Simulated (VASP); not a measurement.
# BaNa2V2CoO8 (P-3m1) in VASP: single point with r2SCAN

Aim: the single point of BaNa2V2CoO8 with r2SCAN.

All numbers are computed with VASP 6.6.1; they aren't measurements. Logs are shortened: lines on timing, memory, paths and dates and some standing lists are left out, and cuts for length are marked.

### 1 The cell of the first run

Symmetry: P-3m1, No. 164, trigonal system. Conventional cell: a = 5.549 Å, b = 5.549 Å, c = 7.074 Å, α = 90.00°, β = 90.00°, γ = 120.00°. Ba (site symmetry -3m) has 12 O at 2.78 to 3.20 Å and 2 Co at 3.54 Å and 6 V at 3.61 Å within 3.7 Å. Co (site symmetry -3m) has 6 O at 2.07 Å within 2.7 Å. Within 2.2 Å of V (site symmetry 3m) lie 4 O at 1.68 to 1.69 Å. Within 3.1 Å of Na (site symmetry 3m) lie 10 O at 2.35 to 2.92 Å and 1 V at 3.04 Å. Within 2.2 Å of O (site symmetry m) lie 1 V at 1.69 Å and 1 Co at 2.07 Å. Within 2.2 Å of O (site symmetry 3m) lie 1 V at 1.68 Å.

### 2 Single point, r2SCAN, collinear spin, ferromagnetic start

File POSCAR:

```
BaNa2V2CoO8
1.0
    5.5489000000      0.0000000000      0.0000000000
   -2.7744500000      4.8054883631      0.0000000000
    0.0000000000      0.0000000000      7.0741000000
Ba Co V Na O
1 1 2 2 8
Direct
    0.0000000000      0.0000000000      0.0000000000
    0.0000000000      0.0000000000      0.5000000000
    0.6666666667      0.3333333333      0.2358000000
    0.3333333333      0.6666666667      0.7642000000
    0.3333333333      0.6666666667      0.3341000000
    0.6666666667      0.3333333333      0.6659000000
    0.6620000000      0.8310000000      0.6807000000
    0.1690000000      0.8310000000      0.6807000000
    0.1690000000      0.3380000000      0.6807000000
    0.8310000000      0.6620000000      0.3193000000
    0.8310000000      0.1690000000      0.3193000000
    0.3380000000      0.1690000000      0.3193000000
    0.3333333333      0.6666666667      0.0019000000
    0.6666666667      0.3333333333      0.9981000000
```

File INCAR.step1:

```
SYSTEM = BaNa2V2CoO8
  PREC = Accurate
  ENCUT = 520
  ISMEAR = -1
  SIGMA = 0.02
  LREAL = .FALSE.
  LASPH = .TRUE.
  NELM = 150
  ISPIN = 2
  MAGMOM = 0 2 2 2 0 0 0 0 0 0 0 0 0 0
  LMAXMIX = 4
  NBANDS = 70
  GGA = PE
  ALGO = Normal
  EDIFF = 1E-4
  LWAVE = .TRUE.
  LCHARG = .FALSE.
  KPAR = 4
```

File INCAR.step2:

```
SYSTEM = BaNa2V2CoO8
  PREC = Accurate
  ENCUT = 520
  EDIFF = 1E-6
  ISMEAR = -1
  SIGMA = 0.02
  LREAL = .FALSE.
  LASPH = .TRUE.
  NELM = 150
  ALGO = Normal
  ISIF = 2
  LWAVE = .FALSE.
  LCHARG = .FALSE.
  ISPIN = 2
  MAGMOM = 0 2 2 2 0 0 0 0 0 0 0 0 0 0
  LORBIT = 11
  LMAXMIX = 4
  METAGGA = R2SCAN
  LMIXTAU = .TRUE.
  NBANDS = 70
  ISTART = 1
  KPAR = 4
```

File KPOINTS:

```
Automatic mesh
0
G
  6 6 4
  0 0 0
```

Potentials or basis: VASP PAW PBE potentials, release 64 (Ba_sv, Co, V_sv, Na_pv, O).

On the command line:

```sh
$ cat potpaw_PBE.64/Ba_sv/POTCAR potpaw_PBE.64/Co/POTCAR potpaw_PBE.64/V_sv/POTCAR potpaw_PBE.64/Na_pv/POTCAR potpaw_PBE.64/O/POTCAR > POTCAR
$ cp INCAR.step1 INCAR
$ mpirun -np 4 vasp_std > vasp.out
$ cp INCAR.step2 INCAR
$ mpirun -np 4 vasp_std > vasp.out
```

OUTCAR:

```text
SYSTEM = BaNa2V2CoO8
   PREC = Accurate
   ENCUT = 520
   EDIFF = 1E-6
   ISMEAR = -1
   LREAL = .FALSE.
   LASPH = .TRUE.
   NELM = 150
   ISIF = 2
   ISPIN = 2
   LORBIT = 11
   METAGGA = R2SCAN
   ISTART = 1

 ion  position               nearest neighbor table
   1  0.000  0.000  0.000-   8 2.78  11 2.78   7 2.78  12 2.78   9 2.78  10 2.78  13 3.20  14 3.20
                            14 3.20  13 3.20  14 3.20  13 3.20   2 3.54   2 3.54   4 3.61   3 3.61
   2  0.000  0.000  0.500-   8 2.07  11 2.07   7 2.07  12 2.07   9 2.07  10 2.07   1 3.54   1 3.54

   3  0.667  0.333  0.236-  14 1.68  11 1.69  12 1.69  10 1.69   1 3.61   1 3.61   1 3.61
   4  0.333  0.667  0.764-  13 1.68   8 1.69   7 1.69   9 1.69   1 3.61   1 3.61   1 3.61
   5  0.333  0.667  0.334-  13 2.35
   6  0.667  0.333  0.666-  14 2.35
   7  0.662  0.831  0.681-   4 1.69   2 2.07   1 2.78
   8  0.169  0.831  0.681-   4 1.69   2 2.07   1 2.78
   9  0.169  0.338  0.681-   4 1.69   2 2.07   1 2.78
  10  0.831  0.662  0.319-   3 1.69   2 2.07   1 2.78
  11  0.831  0.169  0.319-   3 1.69   2 2.07   1 2.78
  12  0.338  0.169  0.319-   3 1.69   2 2.07   1 2.78
  13  0.333  0.667  0.002-   4 1.68   5 2.35   1 3.20   1 3.20   1 3.20
  14  0.667  0.333  0.998-   3 1.68   6 2.35   1 3.20   1 3.20   1 3.20

  LATTYP: Found a hexagonal cell.
 ALAT       =     5.5489000000
 C/A-ratio  =     1.2748652886

  Lattice vectors:

 A1 = (   5.5489000000,   0.0000000000,   0.0000000000)
 A2 = (  -2.7744500000,   4.8054883631,   0.0000000000)
 A3 = (   0.0000000000,   0.0000000000,   7.0741000000)

Analysis of symmetry for initial positions (statically):
=====================================================================
 Subroutine PRICEL returns:
 Original cell was already a primitive cell.

 Routine SETGRP: Setting up the symmetry group for a
 hexagonal supercell.

 Subroutine GETGRP returns: Found 12 space group operations
 (whereof 12 operations were pure point group operations)
 out of a pool of 24 trial point group operations.

The static configuration has the point symmetry D_3d.

Analysis of symmetry for dynamics (positions and initial velocities):
=====================================================================
 Subroutine PRICEL returns:
 Original cell was already a primitive cell.

 Routine SETGRP: Setting up the symmetry group for a
 hexagonal supercell.

 Subroutine GETGRP returns: Found 12 space group operations
 (whereof 12 operations were pure point group operations)
 out of a pool of 24 trial point group operations.

The dynamic configuration has the point symmetry D_3d.

Analysis of structural, dynamic, and magnetic symmetry:
=====================================================================
 Subroutine PRICEL returns:
 Original cell was already a primitive cell.

 Routine SETGRP: Setting up the symmetry group for a
 hexagonal supercell.

 Subroutine GETGRP returns: Found 12 space group operations
 (whereof 12 operations were pure point group operations)
 out of a pool of 24 trial point group operations.

The overall configuration has the point symmetry D_3d.

 Subroutine INISYM returns: Found 12 space group operations
 (whereof 12 operations are pure point group operations),
 and found     1 'primitive' translations

----------------------------------------------------------------------------------------

                                     Primitive cell

  volume of cell :     188.6321

  direct lattice vectors                    reciprocal lattice vectors
     5.548900000  0.000000000  0.000000000     0.180215899  0.104047698  0.000000000
    -2.774450000  4.805488363  0.000000000     0.000000000  0.208095395  0.000000000
     0.000000000  0.000000000  7.074100000     0.000000000  0.000000000  0.141360738

  length of vectors
     5.548900000  5.548900000  7.074100000     0.208095395  0.208095395  0.141360738

  position of ions in fractional coordinates (direct lattice)
     0.000000000  0.000000000  0.000000000
     0.000000000  0.000000000  0.500000000
     0.666666667  0.333333333  0.235800000
     0.333333333  0.666666667  0.764200000
     0.333333333  0.666666667  0.334100000
     0.666666667  0.333333333  0.665900000
     0.662000000  0.831000000  0.680700000
     0.169000000  0.831000000  0.680700000
     0.169000000  0.338000000  0.680700000
     0.831000000  0.662000000  0.319300000
     0.831000000  0.169000000  0.319300000
     0.338000000  0.169000000  0.319300000
[... 73 lines left out ...]
   number of dos      NEDOS =    301   number of ions     NIONS =     14
   total plane-waves  NPLWV =  95256
   dimension x,y,z NGX =    42 NGY =   42 NGZ =   54
   dimension x,y,z NGXF=    84 NGYF=   84 NGZF=  108
   ions per type =               1   1   2   2   8
   NGX,Y,Z   is equivalent  to a cutoff of  12.58, 12.58, 12.69 a.u.
   NGXF,Y,Z  is equivalent  to a cutoff of  25.17, 25.17, 25.38 a.u.
 SYSTEM =  BaNa2V2CoO8
   PREC   = accura    normal or accurate (medium, high low for compatibility)
   ISTART =      1    job   : 0-new  1-cont  2-samecut
   ICHARG =      0    charge: 1-file 2-atom 10-const
   ISPIN  =      2    spin polarized calculation?
   LNONCOLLINEAR =      F non collinear calculations
   LSORBIT =      F    spin-orbit coupling
   LASPH  =      T    aspherical Exc in radial PAW
   ENCUT  =  520.0 eV  38.22 Ry    6.18 a.u.  10.32 10.32 13.15*2*pi/ulx,y,z
   NELM   =    150;   NELMIN=  2; NELMDL=  0     # of ELM steps
   EDIFF  = 0.1E-05   stopping-criterion for ELM
   LREAL  =      F    real-space projection
   EDIFFG = 0.1E-04   stopping-criterion for IOM
   NSW    =      0    number of steps for IOM
   IBRION =     -1    ionic relax: 0-MD 1-quasi-New 2-CG
   NFREE  =      0    steps in history (QN), initial steepest desc. (CG)
   ISIF   =      2    stress and relaxation
   ISYM   =      2    0-nonsym 1-usesym 2-fastsym
   POTIM  = 0.5000    time-step for ionic-motion
   TEBEG  =    0.0;   TEEND  =   0.0 temperature during run
   PSTRESS=    0.0 pullay stress
   NELECT =     107.0000    total number of electrons
   NUPDOWN=      -1.0000    fix difference up-down
   EMIN   =  10.00;   EMAX   =-10.00  energy-range for DOS
   EFERMI =   0.00;   METHOD = LEGACY
   ISMEAR =    -1;   SIGMA  =   0.02  broadening in eV -4-tet -1-fermi 0-gaus
   EFERMI_NEDOS =   21; number of points for ismear=-14 and -15
   IALGO  =     38    algorithm
   IMIX   =      4    mixing-type and parameters
     AMIX     =   0.40;   BMIX     =  1.00
     AMIX_MAG =   1.60;   BMIX_MAG =  1.00
  volume/ion in A,a.u.               =      13.47        90.93
  Fermi-wavevector in a.u.,A,eV,Ry     =   1.355182  2.560922 24.987339  1.836518
  Thomas-Fermi vector in A             =   2.482291
   LORBIT       =     11    0 simple, 1 ext, 2 COOP (PROOUT), +10 PAW based schemes
   METAGGA = R2SCAN    functional components
   LHFCALC =     F    Hartree Fock is set to
   AEXX    =    0.0000 exact exchange contribution
   IVDW    =     0    specifies the selected vdW correction
   LEPSILON=     F    determine dielectric tensor
   LRPA    =     F    only Hartree local field effects (RPA)
 spin polarized calculation
  energy-cutoff  :      520.00
  volume of cell :      188.63
 maximum number of plane-waves:      5114
 NGX is ok and might be reduce to    42
   NGX = 21   NGY = 21   NGZ = 27

 number of electron     107.0000024 magnetization       3.0000003

 Free energy of the ion-electron system (eV)
  ---------------------------------------------------
  ext. energy  EPLUGINS =         0.00000000
  ---------------------------------------------------
  free energy    TOTEN  =      -157.28557228 eV

  energy without entropy =     -157.27960985  energy(sigma->0) =     -157.28259106

 E-fermi :   3.4736     XC(G=0): -10.6194

 val. band max:        3.4673744581   @ k =  -0.1667   0.5000   0.2500
 cond. band min:       3.4896514664   @ k =   0.3333   0.1667   0.5000
 fundamental gap:      0.0222770083
 Fermi energy:         3.4736157790

 spin component 1

 k-point     1 :       0.0000    0.0000    0.0000
  band No.  band energies     occupation
      1     -64.4627      1.00000
      2     -64.4627      1.00000
      3     -37.3885      1.00000
      4     -37.3885      1.00000
      5     -37.3882      1.00000
      6     -37.3882      1.00000
[... 1621 lines left out ...]
     64       7.4250      0.00000
     65       7.4250      0.00000
 Fermi energy:         3.4736157790

 spin component 2

 k-point     1 :       0.0000    0.0000    0.0000
  band No.  band energies     occupation
      1     -64.4331      1.00000
      2     -64.4331      1.00000
      3     -37.3489      1.00000
      4     -37.3489      1.00000
      5     -37.3486      1.00000
      6     -37.3486      1.00000
[... 1621 lines left out ...]
     64       7.8465      0.00000
     65       7.8465      0.00000
 [bands above 65 left out]

------------------------ aborting loop because EDIFF is reached ----------------------------------------

  FORCE on cell =-STRESS in cart. coord.  units (eV):
  Direction    XX          YY          ZZ          XY          YZ          ZX
  --------------------------------------------------------------------------------------
  -------------------------------------------------------------------------------------
  Total        4.9125380      4.9125380      2.4501182     -0.0000000      0.0000000      0.0000000
  in kB       41.7254355     41.7254355     20.8104751     -0.0000000      0.0000000      0.0000000
  external PRESSURE =      34.7537820 kB  Pullay stress =       0.0000000 kB

 VOLUME and BASIS-vectors are now :
 -----------------------------------------------------------------------------
  energy-cutoff  :      520.00
  volume of cell :      188.63
      direct lattice vectors                 reciprocal lattice vectors
     5.548900000  0.000000000  0.000000000     0.180215899  0.104047698  0.000000000
    -2.774450000  4.805488363  0.000000000     0.000000000  0.208095395  0.000000000
     0.000000000  0.000000000  7.074100000     0.000000000  0.000000000  0.141360738

 POSITION                                       TOTAL-FORCE (eV/Angst)
 -----------------------------------------------------------------------------------
      0.00000      0.00000      0.00000         0.000000     -0.000000      0.000000
      0.00000      0.00000      3.53705         0.000000     -0.000000      0.000000
      2.77445      1.60183      1.66807        -0.000000     -0.000000     -0.949725
     -0.00000      3.20366      5.40603         0.000000     -0.000000      0.949725
     -0.00000      3.20366      2.36346         0.000000     -0.000000     -0.096873
      2.77445      1.60183      4.71064         0.000000     -0.000000      0.096873
      1.36780      3.99336      4.81534         1.198807      0.692131     -0.806029
     -1.36780      3.99336      4.81534        -1.198807      0.692131     -0.806029
     -0.00000      1.62426      4.81534         0.000000     -1.384263     -0.806029
      2.77445      3.18123      2.25876        -0.000000      1.384263      0.806029
      4.14225      0.81213      2.25876         1.198807     -0.692131      0.806029
      1.40665      0.81213      2.25876        -1.198807     -0.692131      0.806029
     -0.00000      3.20366      0.01344        -0.000000     -0.000000      0.965957
      2.77445      1.60183      7.06066        -0.000000     -0.000000     -0.965957
 -----------------------------------------------------------------------------------
    total drift:                               -0.000000      0.000000      0.000000

  FREE ENERGIE OF THE ION-ELECTRON SYSTEM (eV)
  ---------------------------------------------------
  free  energy   TOTEN  =      -157.2855722771 eV

  energy  without entropy=     -157.2796098507  energy(sigma->0) =     -157.28259106

 total charge

# of ion       s       p       d       tot
------------------------------------------
    1        2.004   5.649   0.218   7.871
    2        0.294   0.392   7.051   7.737
    3        2.436   6.511   3.385  12.332
    4        2.436   6.511   3.385  12.332
    5        0.028   5.974   0.000   6.002
    6        0.028   5.974   0.000   6.002
    7        1.579   3.495   0.000   5.073
    8        1.579   3.495   0.000   5.073
    9        1.579   3.495   0.000   5.073
   10        1.579   3.495   0.000   5.073
   11        1.579   3.495   0.000   5.073
   12        1.579   3.495   0.000   5.073
   13        1.583   3.447   0.000   5.030
   14        1.583   3.447   0.000   5.030
--------------------------------------------------
tot         19.865  58.874  14.038  92.777

 magnetization (x)

# of ion       s       p       d       tot
------------------------------------------
    1       -0.000   0.000   0.000   0.000
    2        0.014   0.014   2.646   2.674
    3        0.006  -0.000   0.024   0.030
    4        0.006  -0.000   0.024   0.030
    5       -0.000  -0.000   0.000  -0.000
    6       -0.000  -0.000   0.000  -0.000
    7        0.006   0.040   0.000   0.046
    8        0.006   0.040   0.000   0.046
    9        0.006   0.040   0.000   0.046
   10        0.006   0.040   0.000   0.046
   11        0.006   0.040   0.000   0.046
   12        0.006   0.040   0.000   0.046
   13       -0.000  -0.003   0.000  -0.003
   14       -0.000  -0.003   0.000  -0.003
--------------------------------------------------
tot          0.063   0.247   2.694   3.004
```

Wall time 7.5 min (4 MPI ranks of Intel Xeon 6975P-C (Granite Rapids), shared host); peak memory 0.75 GiB.

What came out:

```yaml
Free_energy: -157.2856 eV
Pressure: 3.5 GPa
Largest_force: 1.602 eV/Å
Band_gap_on_the_k_mesh: zero (filled and empty bands overlap)
Net_moment: 3.00 μB per cell
Site_moments: Ba +0.00; Co +2.67; V +0.03; Na -0.00; O +0.05, -0.00 (each value once) μB
Valence_electrons_inside_the_program's_atomic_spheres: Ba 7.87; Co 7.74; V 12.33; Na 6.00; O 5.07, 5.03 (each value once)
```

Forces in eV/Å, atoms in the order of the input:
```
Ba   0.000  0.000  0.000
Co   0.000  0.000  0.000
V    0.000  0.000 -0.950
V    0.000  0.000  0.950
Na   0.000  0.000 -0.097
Na   0.000  0.000  0.097
O    1.199  0.692 -0.806
O   -1.199  0.692 -0.806
O    0.000 -1.384 -0.806
O    0.000  1.384  0.806
O    1.199 -0.692  0.806
O   -1.199 -0.692  0.806
O    0.000  0.000  0.966
O    0.000  0.000 -0.966
```

Stress tensor (GPa, compression positive):
```
4.17 0.00 0.00
0.00 4.17 0.00
0.00 0.00 2.08
```

Caveat: the cell stands under pressure; the PAW data sets were made with another functional, which shifts forces and pressure a little; spin-orbit coupling is left out, which moves the levels of the heavy elements; a cell with one magnetic atom can't hold antiferromagnetic order, which such compounds often take; semilocal functionals often make such compounds metallic where correlation or magnetic order opens a gap, which also shifts bond lengths. With open d or f shells a metallic result of r2SCAN can be an artefact of self-interaction; +U or a hybrid may open a gap.

The gap in the log of VASP goes by the Fermi energy; the results here count the filled bands.